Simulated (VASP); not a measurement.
# ScF3 (Pm-3m) in VASP: a series of runs

Runs on ScF3. Level: r2SCAN. Tasks: single point.

Program: VASP 6.6.1. These are calculated values, not measurements. Logs are shortened: lines on timing, memory, paths and dates and some standing lists are left out, and cuts for length are marked.

## (1) The cell of the first run

Symmetry: Pm-3m, No. 221, cubic system. The conventional cell has a = 4.033 Å, b = 4.033 Å, c = 4.033 Å, α = 90.00°, β = 90.00°, γ = 90.00°. Within 2.7 Å of Sc (site symmetry m-3m) lie 6 F at 2.02 Å. F (site symmetry 4/mmm) has 2 Sc at 2.02 Å within 2.7 Å.

## (2) Single point, r2SCAN

Contents of POSCAR:

```
ScF3
1.0
    4.0333724250      0.0000000000      0.0000000000
    0.0000000000      4.0333724250      0.0000000000
    0.0000000000      0.0000000000      4.0333724250
Sc F
1 3
Direct
    0.0000000000      0.0000000000      0.0000000000
    0.5000000000      0.0000000000      0.0000000000
    0.0000000000      0.5000000000      0.0000000000
    0.0000000000      0.0000000000      0.5000000000
```

Contents of INCAR.step1:

```
SYSTEM = ScF3
ALGO = Normal
EDIFF = 1E-4
ENCUT = 520
GGA = PE
ISMEAR = -1
LASPH = .TRUE.
LCHARG = .FALSE.
LREAL = .FALSE.
LWAVE = .TRUE.
NBANDS = 24
NELM = 60
PREC = Accurate
SIGMA = 0.02
```

Contents of INCAR.step2:

```
SYSTEM = ScF3
ALGO = Normal
EDIFF = 1E-7
ENCUT = 520
ISIF = 2
ISMEAR = -1
ISTART = 1
LASPH = .TRUE.
LCHARG = .TRUE.
LELF = .TRUE.
LMIXTAU = .TRUE.
LREAL = .FALSE.
LVHAR = .TRUE.
LWAVE = .FALSE.
METAGGA = R2SCAN
NBANDS = 24
NELM = 60
PREC = Accurate
SIGMA = 0.02
```

Contents of KPOINTS:

```
k-points
0
G
  6 6 6
  0 0 0
```

Potentials or basis: VASP PAW PBE potentials, release 64 (Sc_sv, F).

Launch:

```console
cat potpaw_PBE.64/Sc_sv/POTCAR potpaw_PBE.64/F/POTCAR > POTCAR
cp INCAR.step1 INCAR
mpirun -np 1 vasp_std > vasp.out
cp INCAR.step2 INCAR
mpirun -np 1 vasp_std > vasp.out
```

OUTCAR:

```text
SYSTEM = ScF3
   EDIFF = 1E-7
   ENCUT = 520
   ISIF = 2
   ISMEAR = -1
   ISTART = 1
   LASPH = .TRUE.
   LREAL = .FALSE.
   METAGGA = R2SCAN
   NELM = 60
   PREC = Accurate

 ion  position               nearest neighbor table
   1  0.000  0.000  0.000-   2 2.02   3 2.02   4 2.02   4 2.02   3 2.02   2 2.02
   2  0.500  0.000  0.000-   1 2.02   1 2.02
   3  0.000  0.500  0.000-   1 2.02   1 2.02
   4  0.000  0.000  0.500-   1 2.02   1 2.02

  LATTYP: Found a simple cubic cell.
 ALAT       =     4.0333724250

  Lattice vectors:

 A1 = (   4.0333724250,   0.0000000000,   0.0000000000)
 A2 = (   0.0000000000,   4.0333724250,   0.0000000000)
 A3 = (   0.0000000000,   0.0000000000,   4.0333724250)

Analysis of symmetry for initial positions (statically):
=====================================================================
 Subroutine PRICEL returns:
 Original cell was already a primitive cell.

 Routine SETGRP: Setting up the symmetry group for a
 simple cubic supercell.

 Subroutine GETGRP returns: Found 48 space group operations
 (whereof 48 operations were pure point group operations)
 out of a pool of 48 trial point group operations.

The static configuration has the point symmetry O_h .

Analysis of symmetry for dynamics (positions and initial velocities):
=====================================================================
 Subroutine PRICEL returns:
 Original cell was already a primitive cell.

 Routine SETGRP: Setting up the symmetry group for a
 simple cubic supercell.

 Subroutine GETGRP returns: Found 48 space group operations
 (whereof 48 operations were pure point group operations)
 out of a pool of 48 trial point group operations.

The dynamic configuration has the point symmetry O_h .

 Subroutine INISYM returns: Found 48 space group operations
 (whereof 48 operations are pure point group operations),
 and found     1 'primitive' translations

----------------------------------------------------------------------------------------

                                     Primitive cell

  volume of cell :      65.6153

  direct lattice vectors                    reciprocal lattice vectors
     4.033372425  0.000000000  0.000000000     0.247931481  0.000000000  0.000000000
     0.000000000  4.033372425  0.000000000     0.000000000  0.247931481  0.000000000
     0.000000000  0.000000000  4.033372425     0.000000000  0.000000000  0.247931481

  length of vectors
     4.033372425  4.033372425  4.033372425     0.247931481  0.247931481  0.247931481

  position of ions in fractional coordinates (direct lattice)
     0.000000000  0.000000000  0.000000000
     0.500000000  0.000000000  0.000000000
     0.000000000  0.500000000  0.000000000
     0.000000000  0.000000000  0.500000000

  ion indices of the primitive-cell ions
   primitive index   ion index
                 1           1
                 2           2
                 3           3
                 4           4

----------------------------------------------------------------------------------------

 KPOINTS: k-points

Automatic generation of k-mesh.
 Grid dimensions read from file:
 generate k-points for:    6    6    6

 Generating k-lattice:

  Cartesian coordinates                     Fractional coordinates (reciprocal lattice)
     0.041321914  0.000000000  0.000000000     0.166666667  0.000000000  0.000000000
     0.000000000  0.041321914  0.000000000     0.000000000  0.166666667  0.000000000
     0.000000000  0.000000000  0.041321914     0.000000000  0.000000000  0.166666667

  Length of vectors
     0.041321914  0.041321914  0.041321914

  Shift w.r.t. Gamma in fractional coordinates (k-lattice)
     0.000000000  0.000000000  0.000000000

 Subroutine IBZKPT returns following result:
 ===========================================

 Found     20 irreducible k-points:

 Following reciprocal coordinates:
            Coordinates               Weight
  0.000000  0.000000  0.000000      1.000000
  0.166667  0.000000  0.000000      6.000000
  0.333333  0.000000  0.000000      6.000000
[... 48 lines left out ...]
      5     -25.3088      2.00000
      6     -25.0603      2.00000
[... 16 lines left out ...]
     23      12.9162      0.00000
     24      12.9162      0.00000

 k-point     2 :       0.1667    0.0000    0.0000
  band No.  band energies     occupation
      1     -51.7921      2.00000
      2     -29.6118      2.00000
      3     -29.4771      2.00000
      4     -29.4771      2.00000
      5     -25.2537      2.00000
      6     -25.0592      2.00000
[... 16 lines left out ...]
     23      11.3223      0.00000
     24      13.1917      0.00000

 k-point     3 :       0.3333    0.0000    0.0000
  band No.  band energies     occupation
      1     -51.7898      2.00000
      2     -29.8487      2.00000
      3     -29.4752      2.00000
      4     -29.4752      2.00000
      5     -25.2264      2.00000
      6     -25.0568      2.00000
[... 16 lines left out ...]
     23       9.4563      0.00000
     24      13.8233      0.00000

 k-point     4 :       0.5000    0.0000    0.0000
  band No.  band energies     occupation
      1     -51.7885      2.00000
      2     -29.9554      2.00000
      3     -29.4741      2.00000
      4     -29.4741      2.00000
      5     -25.2199      2.00000
      6     -25.0558      2.00000
[... 16 lines left out ...]
     23       8.3427      0.00000
     24      14.1981      0.00000

 k-point     5 :       0.1667    0.1667    0.0000
  band No.  band energies     occupation
      1     -51.7909      2.00000
      2     -29.6120      2.00000
      3     -29.6093      2.00000
      4     -29.4761      2.00000
      5     -25.1870      2.00000
      6     -24.9211      2.00000
[... 343 lines left out ...]
 k-point    18 :       0.5000    0.3333    0.3333
  band No.  band energies     occupation
      1     -51.7814      2.00000
      2     -29.9480      2.00000
      3     -29.8414      2.00000
      4     -29.8392      2.00000
      5     -24.4705      2.00000
      6     -24.4292      2.00000
[... 16 lines left out ...]
     23      10.0318      0.00000
     24      10.8663      0.00000

 k-point    19 :       0.5000    0.5000    0.3333
  band No.  band energies     occupation
      1     -51.7802      2.00000
      2     -29.9467      2.00000
      3     -29.9467      2.00000
      4     -29.8391      2.00000
      5     -24.4488      2.00000
      6     -24.2322      2.00000
[... 16 lines left out ...]
     23      10.6916      0.00000
     24      10.6916      0.00000

 k-point    20 :       0.5000    0.5000    0.5000
  band No.  band energies     occupation
      1     -51.7790      2.00000
      2     -29.9454      2.00000
      3     -29.9454      2.00000
      4     -29.9454      2.00000
      5     -24.2309      2.00000
      6     -24.2309      2.00000
[... 16 lines left out ...]
     23      12.0240      0.00000
     24      12.0641      0.00000

------------------------ aborting loop because EDIFF is reached ----------------------------------------

  FORCE on cell =-STRESS in cart. coord.  units (eV):
  Direction    XX          YY          ZZ          XY          YZ          ZX
  --------------------------------------------------------------------------------------
  -------------------------------------------------------------------------------------
  Total        0.2479061      0.2479061      0.2479061     -0.0000000     -0.0000000     -0.0000000
  in kB        6.0533084      6.0533084      6.0533084     -0.0000000     -0.0000000     -0.0000000
  external PRESSURE =       6.0533084 kB  Pullay stress =       0.0000000 kB

 VOLUME and BASIS-vectors are now :
 -----------------------------------------------------------------------------
  energy-cutoff  :      520.00
  volume of cell :       65.62
      direct lattice vectors                 reciprocal lattice vectors
     4.033372425  0.000000000  0.000000000     0.247931481  0.000000000  0.000000000
     0.000000000  4.033372425  0.000000000     0.000000000  0.247931481  0.000000000
     0.000000000  0.000000000  4.033372425     0.000000000  0.000000000  0.247931481

 POSITION                                       TOTAL-FORCE (eV/Angst)
 -----------------------------------------------------------------------------------
      0.00000      0.00000      0.00000         0.000000      0.000000      0.000000
      2.01669      0.00000      0.00000         0.000000      0.000000      0.000000
      0.00000      2.01669      0.00000         0.000000      0.000000      0.000000
      0.00000      0.00000      2.01669         0.000000      0.000000      0.000000
 -----------------------------------------------------------------------------------
    total drift:                                0.000000      0.000000      0.000000

  FREE ENERGIE OF THE ION-ELECTRON SYSTEM (eV)
  ---------------------------------------------------
  free  energy   TOTEN  =       -37.6296367535 eV

  energy  without entropy=      -37.6296367535  energy(sigma->0) =      -37.62963675
```

Wall time 76 s (1 thread of Intel Xeon Platinum 8488C (Sapphire Rapids), shared host); peak memory 0.18 GiB.

What came out:

| Quantity | Value |
| --- | --- |
| Free energy | -37.6296 eV |
| Pressure | 0.6 GPa |
| Band gap on the k mesh | 7.00 eV (least direct gap 7.52 eV) |

Levels at points of the mesh, in eV from the valence-band top:
| k point | band 13 | band 14 | band 15 | band 16 | band 17 | band 18 | band 19 | band 20 |
| --- | --- | --- | --- | --- | --- | --- | --- | --- |
| (0.00, 0.00, 0.00) | -0.57 | -0.52 | -0.52 | -0.52 | 7.00 | 7.00 | 7.00 | 8.56 |
| (0.50, 0.00, 0.00) | -1.09 | -0.68 | -0.53 | -0.53 | 7.04 | 7.84 | 7.84 | 8.59 |
| (0.50, 0.50, 0.00) | -1.07 | -0.91 | -0.91 | 0.00 | 7.88 | 7.88 | 8.49 | 9.26 |
| (0.50, 0.50, 0.50) | -2.16 | 0.00 | 0.00 | 0.00 | 8.53 | 8.53 | 8.53 | 11.36 |

Caveat: the PAW data sets were made with another functional, which shifts forces and pressure a little. A k mesh can miss the band edges.

## (3) Single point, r2SCAN

This run uses another cell than the first one, of 15.42 Å³/atom.

Contents of POSCAR:

```
ScF3
1.0
    3.9510356000      0.0000000000      0.0000000000
    0.0000000000      3.9510356000      0.0000000000
    0.0000000000      0.0000000000      3.9510356000
Sc F
1 3
Direct
    0.0000000000      0.0000000000      0.0000000000
    0.5000000000      0.0000000000      0.0000000000
    0.0000000000      0.5000000000      0.0000000000
    0.0000000000      0.0000000000      0.5000000000
```

Contents of INCAR.step1:

```
SYSTEM = ScF3
  PREC = Accurate
  ENCUT = 520
  ISMEAR = -1
  SIGMA = 0.02
  LREAL = .False.
  LASPH = .True.
  NELM = 60
  NBANDS = 24
  GGA = PE
  ALGO = Normal
  EDIFF = 1E-4
  LWAVE = .True.
  LCHARG = .False.
```

Contents of INCAR.step2:

```
SYSTEM = ScF3
  PREC = Accurate
  ENCUT = 520
  EDIFF = 1E-7
  ISMEAR = -1
  SIGMA = 0.02
  LREAL = .False.
  LASPH = .True.
  NELM = 60
  ALGO = Normal
  ISIF = 2
  LWAVE = .False.
  LCHARG = .True.
  METAGGA = R2SCAN
  LMIXTAU = .True.
  LELF = .True.
  LVHAR = .True.
  NBANDS = 24
  ISTART = 1
```

Contents of KPOINTS:

```
regular mesh
0
Gamma
  8 8 8
  0 0 0
```

Potentials or basis: VASP PAW PBE potentials, release 64 (Sc_sv, F).

Launch:

```console
cat potpaw_PBE.64/Sc_sv/POTCAR potpaw_PBE.64/F/POTCAR > POTCAR
cp INCAR.step1 INCAR
mpirun -np 1 vasp_std > vasp.out
cp INCAR.step2 INCAR
mpirun -np 1 vasp_std > vasp.out
```

Wall time 2 min (1 thread of Intel Xeon Platinum 8488C (Sapphire Rapids), shared host); peak memory 0.19 GiB.

It converged, with:

```yaml
Free_energy: -37.5228 eV
Pressure: 7.8 GPa
Band_gap_on_the_k_mesh: 7.35 eV (least direct gap 7.87 eV)
```

Levels at points of the mesh, in eV from the valence-band top:
```
           k point  band 12  band 13  band 14  band 15  band 16  band 17  band 18  band 19  band 20  band 21
(0.00, 0.00, 0.00)    -0.63    -0.63    -0.52    -0.52    -0.52     7.35     7.35     7.35     8.71     9.17
(0.50, 0.00, 0.00)    -1.21    -1.21    -0.76    -0.55    -0.55     7.39     8.31     8.31     9.20    10.56
(0.50, 0.50, 0.00)    -1.19    -1.19    -1.00    -1.00    -0.01     8.35     8.35     9.03     9.94    12.19
(0.50, 0.50, 0.50)    -2.38    -2.38     0.00     0.00     0.00     9.09     9.09     9.09    12.20    12.20
```

Caveat: the cell stands under pressure; the PAW data sets were made with another functional, which shifts forces and pressure a little.

## (4) Single point, r2SCAN

This run uses another cell than the first one, of 15.75 Å³/atom.

Contents of POSCAR:

```
ScF3
1.0
    3.9788607100      0.0000000000      0.0000000000
    0.0000000000      3.9788607100      0.0000000000
    0.0000000000      0.0000000000      3.9788607100
Sc F
1 3
Direct
    0.0000000000      0.0000000000      0.0000000000
    0.5000000000      0.0000000000      0.0000000000
    0.0000000000      0.5000000000      0.0000000000
    0.0000000000      0.0000000000      0.5000000000
```

Contents of INCAR.step1:

```
ALGO = Normal ; EDIFF = 1E-4
ENCUT = 520 ; GGA = PE
ISMEAR = -1 ; LASPH = T
LCHARG = F ; LREAL = F
LWAVE = T ; NBANDS = 24
NELM = 60 ; PREC = Accurate
SIGMA = 0.02
```

Contents of INCAR.step2:

```
ALGO = Normal ; EDIFF = 1E-6
ENCUT = 520 ; ISIF = 2
ISMEAR = -1 ; ISTART = 1
LASPH = T ; LCHARG = F
LMIXTAU = T ; LREAL = F
LWAVE = F ; METAGGA = R2SCAN
NBANDS = 24 ; NELM = 60
PREC = Accurate ; SIGMA = 0.02
```

Contents of KPOINTS:

```
k-points
0
Gamma
  8 8 8
```

Launch:

```console
cat potpaw_PBE.64/Sc_sv/POTCAR potpaw_PBE.64/F/POTCAR > POTCAR
cp INCAR.step1 INCAR
mpirun -np 1 vasp_std > vasp.out
cp INCAR.step2 INCAR
mpirun -np 1 vasp_std > vasp.out
```

Wall time 2 min (1 thread of Intel Xeon Platinum 8488C (Sapphire Rapids), shared host); peak memory 0.19 GiB.

The run converged. Its results:

| Quantity | Value |
| --- | --- |
| Free energy | -37.5783 eV |
| Pressure | 5.1 GPa |
| Band gap on the k mesh | 7.23 eV (least direct gap 7.75 eV) |

Levels at points of the mesh, in eV from the valence-band top:
```csv
k point,band 14,band 15,band 16,band 17,band 18,band 19
"(0.00, 0.00, 0.00)",-0.52,-0.52,-0.52,7.23,7.23,7.23
"(0.50, 0.00, 0.00)",-0.73,-0.54,-0.54,7.27,8.15,8.15
"(0.50, 0.50, 0.00)",-0.97,-0.97,-0.01,8.19,8.19,8.85
"(0.50, 0.50, 0.50)",0.00,0.00,0.00,8.90,8.90,8.90
```

Caveat: the cell stands under pressure; the PAW data sets were made with another functional, which shifts forces and pressure a little.

## (5) Single point, r2SCAN

This run uses another cell than the first one, of 16.08 Å³/atom.

Contents of POSCAR:

```
ScF3
1.0
    4.0063020000      0.0000000000      0.0000000000
    0.0000000000      4.0063020000      0.0000000000
    0.0000000000      0.0000000000      4.0063020000
Sc F
1 3
Direct
    0.0000000000      0.0000000000      0.0000000000
    0.5000000000      0.0000000000      0.0000000000
    0.0000000000      0.5000000000      0.0000000000
    0.0000000000      0.0000000000      0.5000000000
```

Contents of INCAR.step1:

```
SYSTEM = ScF3
PREC = Accurate ; ENCUT = 520
ISMEAR = -1 ; SIGMA = 0.02
LREAL = .False. ; LASPH = .True.
NELM = 80 ; NBANDS = 24
GGA = PE ; ALGO = Normal
EDIFF = 1E-4 ; LWAVE = .True.
LCHARG = .False.
```

Contents of INCAR.step2:

```
SYSTEM = ScF3
PREC = Accurate ; ENCUT = 520
EDIFF = 1E-6 ; ISMEAR = -1
SIGMA = 0.02 ; LREAL = .False.
LASPH = .True. ; NELM = 80
ALGO = Normal ; ISIF = 2
LWAVE = .False. ; LCHARG = .True.
METAGGA = R2SCAN ; LMIXTAU = .True.
LELF = .True. ; LVHAR = .True.
NBANDS = 24 ; ISTART = 1
```

Contents of KPOINTS:

```
Automatic mesh
0
Gamma
  8 8 8
  0 0 0
```

Launch:

```console
cat potpaw_PBE.64/Sc_sv/POTCAR potpaw_PBE.64/F/POTCAR > POTCAR
cp INCAR.step1 INCAR
mpirun -np 1 vasp_std > vasp.out
cp INCAR.step2 INCAR
mpirun -np 1 vasp_std > vasp.out
```

It took 2.1 min on 1 thread of Intel Xeon Platinum 8488C (Sapphire Rapids), shared host; peak memory 0.19 GiB.

It converged, with:

* Free energy: -37.6133 eV
* Pressure: 2.7 GPa
* Band gap on the k mesh: 7.12 eV (least direct gap 7.64 eV)

Levels at points of the mesh, in eV from the valence-band top:
```tsv
k point	band 12	band 13	band 14	band 15	band 16	band 17	band 18	band 19	band 20	band 21
(0.00, 0.00, 0.00)	-0.59	-0.59	-0.52	-0.52	-0.52	7.12	7.12	7.12	8.61	8.76
(0.50, 0.00, 0.00)	-1.13	-1.13	-0.70	-0.54	-0.54	7.16	7.99	7.99	8.79	10.10
(0.50, 0.50, 0.00)	-1.11	-1.11	-0.94	-0.94	0.00	8.03	8.03	8.67	9.48	11.62
(0.50, 0.50, 0.50)	-2.23	-2.23	0.00	0.00	0.00	8.71	8.71	8.71	11.63	11.63
```

Caveat: the PAW data sets were made with another functional, which shifts forces and pressure a little.

## (6) Single point, r2SCAN

Contents of POSCAR:

```
ScF3
1.0
    4.0333724300      0.0000000000      0.0000000000
    0.0000000000      4.0333724300      0.0000000000
    0.0000000000      0.0000000000      4.0333724300
Sc F
1 3
Direct
    0.0000000000      0.0000000000      0.0000000000
    0.5000000000      0.0000000000      0.0000000000
    0.0000000000      0.5000000000      0.0000000000
    0.0000000000      0.0000000000      0.5000000000
```

Contents of INCAR.step1:

```
SYSTEM = ScF3
  PREC = Accurate
  ENCUT = 520
  ISMEAR = -1
  SIGMA = 0.02
  LREAL = .FALSE.
  LASPH = .TRUE.
  NELM = 100
  NBANDS = 24
  GGA = PE
  ALGO = Normal
  EDIFF = 1E-4
  LWAVE = .TRUE.
  LCHARG = .FALSE.
```

Contents of INCAR.step2:

```
SYSTEM = ScF3
  PREC = Accurate
  ENCUT = 520
  EDIFF = 1E-7
  ISMEAR = -1
  SIGMA = 0.02
  LREAL = .FALSE.
  LASPH = .TRUE.
  NELM = 100
  ALGO = Normal
  ISIF = 2
  LWAVE = .FALSE.
  LCHARG = .TRUE.
  METAGGA = R2SCAN
  LMIXTAU = .TRUE.
  LELF = .TRUE.
  LVHAR = .TRUE.
  NBANDS = 24
  ISTART = 1
```

Contents of KPOINTS:

```
regular mesh
0
G
  8 8 8
  0 0 0
```

Potentials or basis: VASP PAW PBE potentials, release 64 (Sc_sv, F).

Launch:

```console
cat potpaw_PBE.64/Sc_sv/POTCAR potpaw_PBE.64/F/POTCAR > POTCAR
cp INCAR.step1 INCAR
mpirun -np 1 vasp_std > vasp.out
cp INCAR.step2 INCAR
mpirun -np 1 vasp_std > vasp.out
```

Run time: 2.1 min. Hardware: 1 thread of Intel Xeon Platinum 8488C (Sapphire Rapids), shared host; peak memory 0.19 GiB.

Results (log left out):

```yaml
Free_energy: -37.6296 eV
Pressure: 0.6 GPa
Band_gap_on_the_k_mesh: 7.00 eV (least direct gap 7.52 eV)
```

Levels at points of the mesh, in eV from the valence-band top:
```csv
k point,band 14,band 15,band 16,band 17,band 18,band 19
"(0.00, 0.00, 0.00)",-0.52,-0.52,-0.52,7.00,7.00,7.00
"(0.50, 0.00, 0.00)",-0.68,-0.53,-0.53,7.04,7.84,7.84
"(0.50, 0.50, 0.00)",-0.91,-0.91,0.00,7.88,7.88,8.49
"(0.50, 0.50, 0.50)",0.00,0.00,0.00,8.53,8.53,8.53
```

Caveat: the PAW data sets were made with another functional, which shifts forces and pressure a little.

## (7) Overview

```csv
cell,k mesh,gap on the mesh (eV),pressure (GPa)
"a = 4.033 Å, 4 atoms",6 × 6 × 6,7.00,0.6
"a = 3.951 Å, 4 atoms",8 × 8 × 8,7.35,7.8
"a = 3.979 Å, 4 atoms",8 × 8 × 8,7.23,5.1
"a = 4.006 Å, 4 atoms",8 × 8 × 8,7.12,2.7
"a = 4.033 Å, 4 atoms",8 × 8 × 8,7.00,0.6
```

Alike in all rows: task single point; level r2SCAN; potentials or basis VASP PAW PBE potentials, release 64 (Sc_sv, F); no spin polarisation; cutoff (eV) 520; smearing fermi-dirac 0.02 eV.

Caveats: the PAW data sets were made with another functional, which shifts forces and pressure a little; the cell stands under pressure (at least some runs).

Absolute energies hang on the potentials; compare differences alone.
